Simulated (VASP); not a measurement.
# Pt2W (Immm) in VASP: notebook, part 2 of 2

VASP 6.6.1. Earlier steps stand in the parts before.

### Step 3. Single point, LDA

This run uses another cell than the first one, of 14.91 Å³/atom.

Contents of INCAR:

```
PREC     = Accurate       # precision mode
ENCUT    = 570            # plane-wave cutoff, eV
EDIFF    = 1E-6           # SCF threshold, eV
ISMEAR   = -1             # smearing method
SIGMA    = 0.05           # smearing width, eV
LREAL    = False          # projectors in reciprocal space
LASPH    = True           # aspherical terms in the spheres
NELM     = 120            # most SCF steps
ALGO     = Normal         # electronic algorithm
ISIF     = 2              # what is computed and relaxed
LWAVE    = False          # write WAVECAR
LCHARG   = False          # write CHGCAR
GGA      = CA             # functional
NBANDS   = 32             # bands
GGA_COMPAT= False
```

Contents of KPOINTS:

```
regular mesh
0
Gamma
  12 12 12
```

Contents of POSCAR:

```
Pt2W
1.0
   -1.3770614982      1.9688992134      4.1253877181
    1.3770614982     -1.9688992134      4.1253877181
    1.3770614982      1.9688992134     -4.1253877181
Pt W
2 1
Direct
    0.3367753000      0.3367753000      0.0000000000
    0.6632247000      0.6632247000      0.0000000000
    0.0000000000      0.0000000000      0.0000000000
```

Potentials or basis: VASP PAW LDA potentials, release 64 (Pt_sv_GW, W_sv).

Command:

```console
cat potpaw_LDA.64/Pt_sv_GW/POTCAR potpaw_LDA.64/W_sv/POTCAR > POTCAR
mpirun -np 1 vasp_std > vasp.out
```

OUTCAR:

```text
PREC = Accurate
   ENCUT = 570
   EDIFF = 1E-6
   ISMEAR = -1
   LREAL = False
   LASPH = True
   NELM = 120
   ISIF = 2
   GGA = CA

 ion  position               nearest neighbor table
   1  0.337  0.337  0.000-   2 2.69   3 2.75   3 2.75   3 2.75   3 2.75   3 2.78   2 2.80   2 2.80
                             2 2.80   2 2.80
   2  0.663  0.663  0.000-   1 2.69   3 2.75   3 2.75   3 2.75   3 2.75   3 2.78   1 2.80   1 2.80
                             1 2.80   1 2.80
   3  0.000  0.000  0.000-   2 2.75   2 2.75   2 2.75   1 2.75   2 2.75   1 2.75   1 2.75   1 2.75
                             1 2.78   2 2.78

  LATTYP: Found a body centered orthorhombic cell.
 ALAT       =     2.7541229964
 B/A-ratio  =     1.4297830678
 C/A-ratio  =     2.9957904738

  Lattice vectors:

 A1 = (  -1.3770614982,   1.9688992134,   4.1253877181)
 A2 = (   1.3770614982,  -1.9688992134,   4.1253877181)
 A3 = (   1.3770614982,   1.9688992134,  -4.1253877181)

Analysis of symmetry for initial positions (statically):
=====================================================================
 Subroutine PRICEL returns:
 Original cell was already a primitive cell.
[... 166 lines left out ...]
  ext. energy  EPLUGINS =         0.00000000
  ---------------------------------------------------
  free energy    TOTEN  =       -29.88919963 eV

  energy without entropy =      -29.87704022  energy(sigma->0) =      -29.88311992

 E-fermi :  11.6316     XC(G=0): -14.3649

 val. band max:       11.6258743454   @ k =  -0.2500   0.3333   0.0833
 cond. band min:      11.6327174451   @ k =   0.5000   0.1667   0.0833
 fundamental gap:      0.0068430997
 Fermi energy:        11.6316242210

 k-point     1 :       0.0000    0.0000    0.0000
  band No.  band energies     occupation
      1     -87.2448      2.00000
      2     -87.2164      2.00000
      3     -62.5731      2.00000
      4     -41.8273      2.00000
      5     -41.7655      2.00000
      6     -41.5809      2.00000
[... 829 lines left out ...]
     31      19.1979      0.00000
     32      22.8695      0.00000

 [... further k-points ...]
[... 5 lines left out ...]
  --------------------------------------------------------------------------------------
  -------------------------------------------------------------------------------------
  Total       -0.8971161     -1.3636461     -1.1522128     -0.0000000      0.0000000      0.0000000
  in kB      -32.1260728    -48.8326935    -41.2611858     -0.0000000      0.0000000      0.0000000
  external PRESSURE =     -40.7399840 kB  Pullay stress =       0.0000000 kB

 VOLUME and BASIS-vectors are now :
 -----------------------------------------------------------------------------
  energy-cutoff  :      570.00
  volume of cell :       44.74
      direct lattice vectors                 reciprocal lattice vectors
    -1.377061498  1.968899213  4.125387718     0.000000000  0.253949007  0.121200729
     1.377061498 -1.968899213  4.125387718     0.363091990  0.000000000  0.121200729
     1.377061498  1.968899213 -4.125387718     0.363091990  0.253949007  0.000000000

 POSITION                                       TOTAL-FORCE (eV/Angst)
 -----------------------------------------------------------------------------------
      0.00000      0.00000      2.77866         0.000000      0.000000     -0.028281
      0.00000      0.00000      5.47212        -0.000000     -0.000000      0.028281
      0.00000      0.00000      0.00000        -0.000000     -0.000000      0.000000
 -----------------------------------------------------------------------------------
    total drift:                                0.000000      0.000000     -0.000000

  FREE ENERGIE OF THE ION-ELECTRON SYSTEM (eV)
  ---------------------------------------------------
  free  energy   TOTEN  =       -29.8891996329 eV

  energy  without entropy=      -29.8770402157  energy(sigma->0) =      -29.88311992
```

OSZICAR:

```text
N       E                     dE             d eps       ncg     rms          rms(c)
DAV:   1     0.709999087724E+03    0.71000E+03   -0.33905E+04 18240   0.192E+03
DAV:   2     0.532475009167E+01   -0.70467E+03   -0.68138E+03 20232   0.661E+02
DAV:   3    -0.338944159466E+02   -0.39219E+02   -0.38020E+02 21216   0.152E+02
DAV:   4    -0.345280347515E+02   -0.63362E+00   -0.63271E+00 19472   0.205E+01
DAV:   5    -0.345350104287E+02   -0.69757E-02   -0.69747E-02 21232   0.204E+00    0.105E+02
DAV:   6    -0.323818392722E+02    0.21532E+01   -0.23081E+01 20592   0.337E+01    0.601E+01
DAV:   7    -0.326688414367E+02   -0.28700E+00   -0.19374E+01 19048   0.317E+01    0.276E+01
DAV:   8    -0.300576044830E+02    0.26112E+01   -0.92744E+00 19016   0.226E+01    0.871E+00
DAV:   9    -0.298926426448E+02    0.16496E+00   -0.84705E-01 19016   0.727E+00    0.232E+00
DAV:  10    -0.298923185455E+02    0.32410E-03   -0.28177E-02 19872   0.106E+00    0.909E-01
DAV:  11    -0.298895234436E+02    0.27951E-02   -0.98172E-03 20064   0.783E-01    0.309E-01
DAV:  12    -0.298892143836E+02    0.30906E-03   -0.81788E-04 19520   0.251E-01    0.715E-02
DAV:  13    -0.298892166107E+02   -0.22271E-05   -0.19729E-05 21088   0.354E-02    0.507E-02
DAV:  14    -0.298891988755E+02    0.17735E-04   -0.49993E-05 19776   0.564E-02    0.467E-02
DAV:  15    -0.298891996329E+02   -0.75738E-06   -0.37205E-06 17560   0.134E-02
   1 F= -.29889200E+02 E0= -.29883120E+02  d E =-.121594E-01
```

stdout:

```text
POSCAR found type information on POSCAR PtW
 POSCAR found :  2 types and       3 ions
 scaLAPACK will be used
 LDA part: xc-table for (Slater(with rela. corr.)+CA(PZ))
 , standard interpolation
 POSCAR, INCAR and KPOINTS ok, starting setup
 FFT: planning ... GRIDC
 FFT: planning ... GRID_SOFT
 FFT: planning ... GRID
 WAVECAR not read
 entering main loop
```

Wall time 18 min (1 thread of Intel Xeon Platinum 8375C at 2.90GHz (Ice Lake), shared host); peak memory 0.54 GiB.

What came out:

```
Free energy            : -29.8892 eV
Pressure               : -4.1 GPa
Largest force          : 0.028 eV/Å
Band gap on the k mesh : zero (bands 25 and 26 overlap by 2.35 eV)
```

Forces in eV/Å, atoms in the order of the input:
```
Pt   0.000  0.000 -0.028
Pt   0.000  0.000  0.028
W    0.000  0.000  0.000
```

Levels at points of the mesh, in eV from the Fermi level:
| k point | band 21 | band 22 | band 23 | band 24 | band 25 | band 26 | band 27 | band 28 | band 29 | band 30 |
| --- | --- | --- | --- | --- | --- | --- | --- | --- | --- | --- |
| (0.00, 0.00, 0.00) | -3.21 | -2.57 | -2.25 | -2.19 | -1.35 | -0.84 | 1.46 | 2.58 | 4.06 | 6.22 |
| (0.50, 0.00, 0.00) | -3.22 | -2.44 | -2.28 | -1.69 | -1.13 | -0.57 | 0.91 | 1.65 | 2.26 | 2.68 |
| (0.00, 0.50, 0.00) | -2.14 | -1.73 | 0.14 | 0.45 | 0.77 | 1.63 | 1.70 | 1.99 | 2.45 | 5.95 |
| (0.50, 0.50, 0.00) | -2.80 | -2.76 | -0.68 | -0.58 | -0.47 | 0.64 | 1.25 | 3.20 | 5.01 | 6.34 |
| (0.50, 0.50, 0.50) | -3.19 | -2.30 | -2.11 | -1.90 | -1.01 | 1.62 | 1.84 | 1.89 | 2.37 | 2.93 |

Caveat: the cell stands under tension; spin-orbit coupling is left out, which moves the levels of the heavy elements.
